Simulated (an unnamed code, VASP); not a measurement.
**HfS2 in two plane-wave programs**

Aim: how closely do two programs agree when they are given the same cell, functional and k mesh? The cell is taken from a series of VASP runs on this material, whose earlier steps may have relaxed, scaled or displaced it; both programs get it as it stands.

Method: plane waves, with VASP 6.6.1 beside it; single point at PBE, band structure at PBE and dielectric response at PBE, in the unnamed code.

## Step 1: The starting structure

Symmetry: P-3m1, No. 164, trigonal system. Conventional cell: a = 3.647 Å, b = 3.647 Å, c = 6.614 Å, α = 90.00°, β = 90.00°, γ = 120.00°. Nearest to Hf lie 6 S at 2.55 Å. Nearest to S lie 3 Hf at 2.55 Å. Farther neighbours and most contacts between anions are not listed.

As a file:

```xyz
3
Lattice="3.6470 0.0000 0.0000 -1.8235 3.1584 0.0000 0.0000 0.0000 6.6137" Properties=species:S:1:pos:R:3 pbc="T T T"
Hf    0.0000    0.0000    0.0000
S     1.8235    1.0528    5.1715
S     0.0000    2.1056    1.4422
```

## Step 2: VASP: single point, PBE

A single point gives forces, pressure and levels at one fixed geometry, so differences don't come from the geometry; what else differs is listed under the comparison.

Lines of VASP's logs that name or quote its potential files are left out.

The input, INCAR:

```
SYSTEM = HfS2
PREC = Accurate
ENCUT = 400
EDIFF = 1E-06
NELM = 100
ISMEAR = 0
SIGMA = 0.05
LREAL = .FALSE.
ALGO = Normal
GGA = PE
NBANDS = 17
LORBIT = 11
LWAVE = .FALSE.
LCHARG = .TRUE.
ISIF = 2
LELF = .TRUE.
LVHAR = .TRUE.
```

The input, POSCAR:

```
HfS2
1.0
    3.6470469358      0.0000000000      0.0000000000
   -1.8235234679      3.1584352952      0.0000000000
    0.0000000000      0.0000000000      6.6137491155
Hf S
1 2
Direct
    0.0000000000      0.0000000000      0.0000000000
    0.6666666700      0.3333333300      0.7819322639
    0.3333333300      0.6666666700      0.2180677361
```

The input, KPOINTS:

```
Automatic mesh
0
Gamma
6 6 3
0 0 0
```

Potentials, in the order of the species: Hf_pv and S (PBE family, release 64).

On the command line:

```console
$ mpirun -np 2 vasp_std
```

Numbers of over 12 decimals in the logs are rounded to 6 here.

Log:

```text
[banner, memory and clock lines left out]
running    2 mpi-ranks, on    1 nodes
 distrk:  each k-point on    2 cores,    1 groups
 distr:  one band on    1 cores,    2 groups

 POSCAR found type information on POSCAR HfS
 POSCAR found :  2 types and       3 ions
 LDA part: xc-table for (Slater+PW92), standard interpolation
|                                                                             |
|           W    W    AA    RRRRR   N    N  II  N    N   GGGG   !!!           |
|           W    W   A  A   R    R  NN   N  II  NN   N  G    G  !!!           |
|           W    W  A    A  R    R  N N  N  II  N N  N  G       !!!           |
|           W WW W  AAAAAA  RRRRR   N  N N  II  N  N N  G  GGG   !            |
|           WW  WW  A    A  R   R   N   NN  II  N   NN  G    G                |
|           W    W  A    A  R    R  N    N  II  N    N   GGGG   !!!           |
|                                                                             |
|     The number of bands has been changed from the values supplied in        |
|     The orbitals not found in the WAVECAR file will be initialized with     |
|     random numbers, which is usually adequate. For correlated               |
|     calculations, however, you should redo the groundstate calculation.     |
|     I found NBANDS = 17. Now, NBANDS = 18.                                  |
|                                                                             |

 POSCAR, INCAR and KPOINTS ok, starting setup
 FFT: planning ... GRIDC
 FFT: planning ... GRID_SOFT
 FFT: planning ... GRID
 WAVECAR not read
 entering main loop
       N       E                     dE             d eps       ncg     rms          rms(c)
DAV:   1     0.847745817180E+02    0.84775E+02   -0.94386E+03   612   0.866E+02
DAV:   2    -0.194031602958E+02   -0.10418E+03   -0.10123E+03   798   0.211E+02
DAV:   3    -0.247320445706E+02   -0.53289E+01   -0.53092E+01   826   0.429E+01
DAV:   4    -0.248000868938E+02   -0.68042E-01   -0.67986E-01   842   0.564E+00
DAV:   5    -0.248016536411E+02   -0.15667E-02   -0.15666E-02   810   0.793E-01    0.483E+01
DAV:   6    -0.230187806313E+02    0.17829E+01   -0.43287E+00   694   0.101E+01    0.361E+01
DAV:   7    -0.229873753775E+02    0.31405E-01   -0.17109E+00   714   0.732E+00    0.351E+00
DAV:   8    -0.229195514486E+02    0.67824E-01   -0.30579E-01   648   0.301E+00    0.181E+00
DAV:   9    -0.229167965770E+02    0.27549E-02   -0.28755E-02   784   0.100E+00    0.758E-01
DAV:  10    -0.229169494697E+02   -0.15289E-03   -0.34919E-03   712   0.295E-01    0.408E-01
DAV:  11    -0.229170382462E+02   -0.88777E-04   -0.11616E-04   762   0.766E-02    0.905E-02
DAV:  12    -0.229170519539E+02   -0.13708E-04   -0.30311E-05   694   0.302E-02    0.250E-02
DAV:  13    -0.229170562747E+02   -0.43209E-05   -0.96052E-06   706   0.169E-02    0.744E-03
DAV:  14    -0.229170566972E+02   -0.42242E-06   -0.12461E-06   686   0.702E-03
   1 F= -.22917057E+02 E0= -.22917057E+02  d E =-.182617E-11
```

Parts of OUTCAR (step 2):

```text
ion  position               nearest neighbor table
   1  0.000  0.000  0.000-   2 2.55   3 2.55   2 2.55   3 2.55   2 2.55   3 2.55
   2  0.667  0.333  0.782-   1 2.55   1 2.55   1 2.55
   3  0.333  0.667  0.218-   1 2.55   1 2.55   1 2.55

  LATTYP: Found a hexagonal cell.
 ALAT       =     3.6470469358
 C/A-ratio  =     1.8134532491

 Subroutine GETGRP returns: Found 12 space group operations
 (whereof 12 operations were pure point group operations)

The static configuration has the point symmetry D_3d.

 Found     17 irreducible k-points:

   k-points           NKPTS =     17   k-points in BZ     NKDIM =     17   number of bands    NBANDS=     18

   dimension x,y,z NGX =    24 NGY =   24 NGZ =   48
   dimension x,y,z NGXF=    48 NGYF=   48 NGZF=   96

   ENCUT  =  400.0 eV  29.40 Ry    5.42 a.u.   5.95  5.95 10.79*2*pi/ulx,y,z

   NELECT =      22.0000    total number of electrons

 k-points in reciprocal lattice and weights: Automatic mesh
   0.00000000  0.00000000  0.00000000       0.009
   0.16666667  0.00000000  0.00000000       0.056
   0.33333333  0.00000000  0.00000000       0.056
   0.50000000  0.00000000  0.00000000       0.028
   0.16666667  0.16666667  0.00000000       0.056
   0.33333333  0.16666667  0.00000000       0.111
   0.33333333  0.33333333  0.00000000       0.019
   0.00000000  0.00000000  0.33333333       0.019
   0.16666667  0.00000000  0.33333333       0.056
[...]
-0.16666667  0.50000000  0.33333333       0.111
   0.33333333  0.33333333  0.33333333       0.037

 average (electrostatic) potential at core
       1 -40.4797       2 -88.3120       3 -88.3120

 E-fermi :   2.2313

 k-point     1 :       0.0000    0.0000    0.0000
  band No.  band energies     occupation
    ...
      7      -0.5989      2.00000
      8      -0.5989      2.00000
      9       1.6338      2.00000
     10       2.0105      2.00000
     11       2.0105      2.00000
     12       4.0859      0.00000
     13       4.0859      0.00000
     14       4.7228      0.00000
     15       7.3367      0.00000
     16       7.6875      0.00000
    ...

 k-point     2 :       0.1667    0.0000    0.0000
  band No.  band energies     occupation
    ...
      7      -0.9912      2.00000
      8      -0.4521      2.00000
      9       0.5019      2.00000
     10       1.4358      2.00000
     11       1.8286      2.00000
     12       3.9803      0.00000
     13       4.8366      0.00000
     14       5.1934      0.00000
     15       7.0972      0.00000
     16       7.6224      0.00000
    ...

 k-point     3 :       0.3333    0.0000    0.0000
  band No.  band energies     occupation
    ...
      7      -1.0614      2.00000
      8      -0.6454      2.00000
      9      -0.3076      2.00000
     10       0.9540      2.00000
     11       1.1729      2.00000
     12       3.5369      0.00000
     13       5.7151      0.00000
     14       5.9522      0.00000
     15       7.8974      0.00000
     16       8.0004      0.00000
    ...

  Total        0.0091894      0.0091894      0.0149222     -0.0000000      0.0000000      0.0000000
  in kB        0.1932580      0.1932580      0.3138209     -0.0000000      0.0000000      0.0000000
  external PRESSURE =       0.2334456 kB  Pullay stress =       0.0000000 kB

  energy-cutoff  :      400.00
  volume of cell :       76.18
      direct lattice vectors                 reciprocal lattice vectors
     3.647046936  0.000000000  0.000000000     0.274194442  0.158306235  0.000000000
    -1.823523468  3.158435295  0.000000000     0.000000000  0.316612470  0.000000000
     0.000000000  0.000000000  6.613749116     0.000000000  0.000000000  0.151200171

 POSITION                                       TOTAL-FORCE (eV/Angst)
 -----------------------------------------------------------------------------------
      0.00000      0.00000      0.00000         0.000000      0.000000      0.000000
      1.82352      1.05281      5.17150        -0.000000      0.000000      0.005130
     -0.00000      2.10562      1.44225         0.000000     -0.000000     -0.005130
 -----------------------------------------------------------------------------------
    total drift:                                0.000000      0.000000     -0.000000

  FREE ENERGIE OF THE ION-ELECTRON SYSTEM (eV)
  ---------------------------------------------------
  free  energy   TOTEN  =       -22.9170566972 eV

  energy  without entropy=      -22.9170566972  energy(sigma->0) =      -22.91705670

 total charge
# of ion       s       p       d       tot
------------------------------------------
    1        0.309   6.516   1.415   8.240
    2        1.340   2.428   0.000   3.768
    3        1.340   2.428   0.000   3.768
--------------------------------------------------
tot          2.990  11.372   1.415  15.776

[... 3 further parts left out ...]
```

Harder data sets than Hf_pv exist (the GW ones), and pressures, volumes and forces can shift noticeably with them.

## Step 3: unnamed code: single point, PBE

The unnamed code runs on its default PAW (the set named soft_2) files.

The same cell, functional, mesh and smearing now go to the unnamed code, which takes its cutoff from its data sets.

The input, input.yaml:

```yaml
crystal:
  lattice:
    - [3.6470469358, 0.0, 0.0]
    - [-1.8235234679, 3.1584352952, 0.0]
    - [0.0, 0.0, 6.6137491155]
  atoms:
    - { symbol: Hf, position: [0.0, 0.0, 0.0] }
    - { symbol: S, position: [0.66666667, 0.33333333, 0.7819322639] }
    - { symbol: S, position: [0.33333333, 0.66666667, 0.2180677361] }
hamiltonian:
  xc: pbe
  pseudopotentials: { kind: paw }
kpoints:
  mp_grid: { grid: [6, 6, 3] }
scf:
  occupations: { method: gaussian, width: 0.05 }
  n_extra_bands: 4
output:
  forces: true
  stress: true
  eigenvalues: true
```

On the command line:

```console
$ dft run input.yaml --threads 2 --pin off --max-ram 4608MiB --backend cpu --events-out ev --progress --plain --runs-dir out
```

Log:

```text
scf.n_extra_bands = 4 over 19 filled bands (N_el = 38.0): the run solves 23 bands
Engine: dft, aarch64-unknown-linux-gnu
Pseudopotentials: kind: paw
Pseudopotential: Hf, paw, valence charge 26, recommended cutoff 420 eV (normal), Hf.paw
Pseudopotential: S, paw, valence charge 6, recommended cutoff 420 eV (normal), S.paw
Functional definition: PBE
  parameter kappa = 0.804
  parameter beta = 0.066725
  exchange = pbe_x(kappa = kappa, mu = beta*pi^2/3)
  correlation = pbe_c(beta = beta)
Crystal: 3 atoms, lattice volume = 76.184 Å³
Basis set: ecut = 420 eV, 1487 PW (Γ), exchange–correlation on 50×50×90 points (8 copies of the dense FFT grid, shifted against one another)
Bands: 23, of which v1, the nominal top of the filled ones, is band 19 counted from 1 (18 counted from 0)
Symmetry: 12 space group operations
Space group: P-3m1 (ITA 164), of the structure as read, at distance tolerance 4.2e-5 Å
k-points: 17 of 108
Non-local potential: Hf, projectors of the file, l = 0: 3, l = 1: 2, l = 2: 2, l = 3: 3
Non-local potential: S, projectors of the file, l = 0: 2, l = 1: 2, l = 2: 2
PAW form: soft (Blöchl's): semilocal exchange-correlation on the pseudo side does not see the compensation charge
PAW one-centre angular grid: Hf, 590 points (default); XC on 64 Gauss nodes
PAW one-centre angular grid: S, 110 points (default); XC on 64 Gauss nodes
Initial density: superposition of atomic densities (neutral atoms: chi_scale 0, normalization atom), corrected by the library's trained network
Initial wavefunctions: pseudopotential atomic-orbital guess
Functional: x = pbe(κ = 0.804, μ = 0.219515), c = pbe(β = 0.066725)
SCF iter   1: F=—  HF=-17530.201783 eV  |F-HF|=—  |Δ(HF+E_count)|=         —  Δρ=1.40e-3  dr2=2.19e-3  ethr=1.77e-3  ⟨swp⟩=5.9  Hψ=1676  notcnv=0
preconditioner: auto → Resta (q_TF=auto, 2.430 Å⁻¹)  ε∞=5.0  [insulator: Δε(μ)=1.268 eV  Ē_g=11.697 eV  σ=0.050 eV  W_gap=1.00  n_scr=22 (ndim 8)  ℏωp=23.3 eV  f_vac=0.193  D(μ)=0.00/eV (n_scr^D=0)  ε∞_Penn≈5.0]
SCF iter   2: F=—  HF=-17530.200882 eV  |F-HF|=—  |Δ(HF+E_count)|=   9.00e-4  Δρ=8.32e-4  dr2=4.32e-4  ethr=5.76e-6  ⟨swp⟩=2.2  Hψ=845  notcnv=0
SCF iter   3: F=—  HF=-17530.201143 eV  |F-HF|=—  |Δ(HF+E_count)|=   2.61e-4  Δρ=2.53e-4  dr2=1.22e-4  ethr=1.14e-6  ⟨swp⟩=3.0  Hψ=685  notcnv=0
SCF iter   4: F=—  HF=-17530.201176 eV  |F-HF|=—  |Δ(HF+E_count)|=   3.30e-5  Δρ=7.98e-5  dr2=9.79e-6  ethr=3.20e-7  ⟨swp⟩=2.0  Hψ=641  notcnv=0
SCF iter   5: F=—  HF=-17530.201214 eV  |F-HF|=—  |Δ(HF+E_count)|=   3.75e-5  Δρ=6.97e-5  dr2=5.79e-6  ethr=2.58e-8  ⟨swp⟩=2.0  Hψ=684  notcnv=0
SCF iter   6: F=—  HF=-17530.201221 eV  |F-HF|=—  |Δ(HF+E_count)|=   7.57e-6  Δρ=1.66e-5  dr2=4.11e-7  ethr=1.52e-8  ⟨swp⟩=2.6  Hψ=650  notcnv=0
SCF iter   7: F=-17530.201222 eV  HF=-17530.201222 eV  |F-HF|=9.98e-9  |Δ(HF+E_count)|=   2.13e-7  Δρ=7.20e-6  dr2=7.51e-8  ethr=2.63e-10  ⟨swp⟩=5.9  Hψ=1733  notcnv=0
SCF 1 converged in 7 iterations: F = -17530.201222 eV  dr2 = 7.51e-8
  greatest PAW one-centre occupation: 0.999 electrons in one spin orbital (limit 2), on the Hf atom at site 0 (counted from 0), in its partial waves of l = 0
SCF converged after 7 iterations
Free energy (F): -17530.201222 eV
Harris-Foulkes:  -17530.201222 eV  (|F-HF|=9.98e-9)
Internal energy: -17530.201222 eV  (E = F + TS)
E sigma→0 (E₀):  -17530.201222 eV
Fermi energy:    7.711820 eV
--- Per-component energies (eV) ---
  E_band       = -279.538242
  E_kinetic    = 633.477728
  E_local      = -9244.215402  (includes V_loc(G=0)·N_el)
  E_nonlocal   = -1186.967347
  E_hartree    = 4271.487778
  E_xc         = -493.743028
  E_vxc        = -440.282608  (∫ρ·V_xc dr)
  E_paw        = -8127.261089  (= ΣΔE_a)
  E_vpaw       = 1415.494343  (= ΣTr[D̂ρ^β])
  E_aug_tail   = 0.000002  (compensation charges beyond the density's cutoff)
  E_ewald      = -3382.979863
  E_smearing   = -0.000000  (= −TS)
  E_closure    = 0.000000  (closes the sum)
  Σ components = -17530.201222   (vs F -17530.201222, Δ=0.00e0)
--- Forces (eV/Å), atoms counted from 1 ---
  atom   1  Hf     0.00000000     0.00000000     0.00000000
  atom   2  S      0.00000000    -0.00000000    -0.06170535
  atom   3  S      0.00000000     0.00000000     0.06170535
  max |Σ_I F_I| component: 1.36e-31 eV/Å
--- Stress (GPa, compression-positive) ---
        0.569790       0.000000       0.000000
        0.000000       0.569790      -0.000000
        0.000000      -0.000000       0.483760
  P = ⅓ Tr σ = 0.5411 GPa (5.411 kbar)
--- Band table (eV; the first three rows and the last of 17) ---
  k-point 0: bands = [... 15 lower, 4.4406, 6.7072, 7.0803, 7.0803, 9.1389, 9.1389, 9.7842, 12.3798]
  k-point 1: bands = [... 15 lower, 4.4464, 6.0375, 7.0592, 7.0592, 9.1318, 9.1318, 9.9775, 12.8226]
  k-point 2: bands = [... 15 lower, 4.5900, 5.5646, 6.4981, 6.8959, 9.0371, 9.8946, 10.2535, 12.1450]
  k-point 16: bands = [... 15 lower, 3.6563, 5.2748, 5.2748, 5.2792, 9.8622, 10.6501, 10.6501, 13.0824]
```

Wall time 1.3 s (2 threads of Arm Neoverse V2, shared host); peak memory 0.33 GiB.

The column dr2 measures how far the density is from self-consistency, as an energy; F and HF (Harris–Foulkes) agree once it is small.

The run ends at a pressure of 0.54 GPa, with forces up to 0.062 eV/Å.

## Step 4: Comparison

Known differences besides the potentials themselves: the data sets hold 38 valence electrons in the unnamed code (default PAW (the set named soft_2) files) and 22 in VASP; the cutoff is 420 eV in the unnamed code and 400 eV in VASP; VASP leaves aspherical gradient terms in its spheres out (LASPH is not set), the unnamed code keeps them. Total energies have different zeros and are not compared.

Compared:

```csv
quantity,unnamed code,VASP,difference
pressure (GPa),0.54,0.02,+0.52
gap on the k mesh (eV),1.265,1.279,-0.014
```

At this near-relaxed geometry the largest component of a force difference is 67 meV/Å. A gap on the mesh is an upper bound, since the band edges may lie between its points; neither run holds spin-orbit coupling, which can move the band edges of a compound of Hf.

## Step 5: Other set-ups

Further runs change the set-up of one program: the unnamed code's method, potentials or start, or VASP's data sets, cutoff or form of LDA. The table gives the unnamed code less VASP for each quantity, since a change that brings one quantity closer may part another.

```csv
run,r.m.s. force difference (meV/Å),pressure (GPa),gap on the k mesh (eV)
as above,32,0.52,-0.014
The unnamed code's larger PAW set (cutoff 620 eV),35,0.56,-0.017
norm-conserving potentials (cutoff 1143 eV),32,0.52,-0.015
```

Wall times of the further runs, in the table's order: the unnamed code 1.9 s and the unnamed code 3.1 s, on 2 threads of Arm Neoverse V2, shared host.

## Step 6: VASP: band structure, PBE

Levels along a path test the potential and the projectors away from the mesh points.

The input, INCAR:

```
SYSTEM = HfS2
PREC = Accurate
ENCUT = 400
EDIFF = 1E-06
NELM = 100
ISMEAR = 0
SIGMA = 0.05
LREAL = .FALSE.
ALGO = Normal
GGA = PE
NBANDS = 24
LORBIT = 11
LWAVE = .FALSE.
LCHARG = .FALSE.
KPAR = 2
```

POSCAR is that of step 2.

KPOINTS is that of step 2.

The input, KPOINTS_OPT:

```
Line mode
16
Line-mode
Reciprocal
  0.00000000   0.00000000   0.00000000 GAMMA
  0.50000000   0.00000000   0.00000000 M

  0.50000000   0.00000000   0.00000000 M
  0.33333333   0.33333333   0.00000000 K

  0.33333333   0.33333333   0.00000000 K
  0.00000000   0.00000000   0.00000000 GAMMA

  0.00000000   0.00000000   0.00000000 GAMMA
  0.00000000   0.00000000   0.50000000 A

  0.00000000   0.00000000   0.50000000 A
  0.50000000   0.00000000   0.50000000 L

  0.50000000   0.00000000   0.50000000 L
  0.33333333   0.33333333   0.50000000 H

  0.33333333   0.33333333   0.50000000 H
  0.00000000   0.00000000   0.50000000 A

  0.50000000   0.00000000   0.50000000 L
  0.50000000   0.00000000   0.00000000 M

  0.33333333   0.33333333   0.00000000 K
  0.33333333   0.33333333   0.50000000 H
```

On the command line:

```console
$ mpirun -np 2 vasp_std
```

Log:

```text
[banner, memory and clock lines left out]
running    2 mpi-ranks, on    1 nodes
[...]
LDA part: xc-table for (Slater+PW92), standard interpolation
 POSCAR, INCAR and KPOINTS ok, starting setup
[...]
entering main loop
       N       E                     dE             d eps       ncg     rms          rms(c)
DAV:   1     0.786932535707E+02    0.78693E+02   -0.88660E+03   824   0.651E+02
DAV:   2    -0.197459164952E+02   -0.98439E+02   -0.94197E+02  1048   0.175E+02
DAV:   3    -0.247324145592E+02   -0.49865E+01   -0.49649E+01  1056   0.341E+01
DAV:   4    -0.248002415774E+02   -0.67827E-01   -0.67817E-01  1024   0.467E+00
[...]
DAV:  12    -0.229170513167E+02   -0.15800E-04   -0.31801E-05  1016   0.266E-02    0.179E-02
DAV:  13    -0.229170559523E+02   -0.46356E-05   -0.76837E-06  1064   0.121E-02    0.702E-03
DAV:  14    -0.229170566616E+02   -0.70937E-06   -0.84454E-07   944   0.455E-03
   1 F= -.22917057E+02 E0= -.22917057E+02  d E =-.810758E-20
 Start KPOINTS_OPT (optional k-point list driver)
k-point batch [1-17\144]
       N       E                     dE             ncg
DAV:   1    -0.186295828627E+04   -0.75748E+04      824
DAV:   2    -0.352076484832E+04   -0.16578E+04     1056
DAV:   3    -0.360340020430E+04   -0.82635E+02     1080
DAV:   4    -0.360455078873E+04   -0.11506E+01     1032
DAV:   5    -0.360457569835E+04   -0.24910E-01     1112
DAV:   6    -0.360457643184E+04   -0.73348E-03     1040
DAV:   7    -0.360457645755E+04   -0.25710E-04     1120
DAV:   8    -0.360457645851E+04   -0.96015E-06      760
[...]
k-point batch [137-144\144]
       N       E                     dE             ncg
DAV:   1     0.536212183560E+04   -0.69447E+04      400
DAV:   2     0.462331168775E+04   -0.73881E+03      480
DAV:   3     0.458942514914E+04   -0.33887E+02      520
DAV:   4     0.458897052205E+04   -0.45463E+00      464
DAV:   5     0.458896076535E+04   -0.97567E-02      560
DAV:   6     0.458896052619E+04   -0.23916E-03      464
DAV:   7     0.458896051808E+04   -0.81067E-05      568
DAV:   8     0.458896051783E+04   -0.25130E-06      336
```

OUTCAR, selected parts (step 6):

```text
  Total        0.0089794      0.0089794      0.0163359      0.0000000      0.0000000      0.0000000
  in kB        0.1888406      0.1888406      0.3435521      0.0000000      0.0000000      0.0000000
  external PRESSURE =       0.2404111 kB  Pullay stress =       0.0000000 kB

 POSITION                                       TOTAL-FORCE (eV/Angst)
 -----------------------------------------------------------------------------------
      0.00000      0.00000      0.00000        -0.000000      0.000000     -0.000000
      1.82352      1.05281      5.17150         0.000000     -0.000000      0.005233
     -0.00000      2.10562      1.44225        -0.000000      0.000000     -0.005233
 -----------------------------------------------------------------------------------
    total drift:                                0.000000      0.000000     -0.000000

  FREE ENERGIE OF THE ION-ELECTRON SYSTEM (eV)
  ---------------------------------------------------
  free  energy   TOTEN  =       -22.9170566616 eV

  energy  without entropy=      -22.9170566616  energy(sigma->0) =      -22.91705666

[... 1 part as in an earlier step ...]

[... 2 further parts left out ...]
[key lines of the parts left out:]
E-fermi :   2.3214
```

The run ends at a pressure of 0.02 GPa, with forces up to 0.0052 eV/Å.

(Part 1 of 2 ends here.)

[Lines on the potential files, build, host, timing and source positions are cut from VASP's logs without a mark.]

[Logs are printed without paths, hosts, clocks, repeated set-up lines and the standing remarks that a program may print on its own settings, such as how far it seeks lower states.]

[Hosts, paths, dates, database ids (printed as entryN), source tags and the programs' standing remarks are cut or masked in the printed files.]
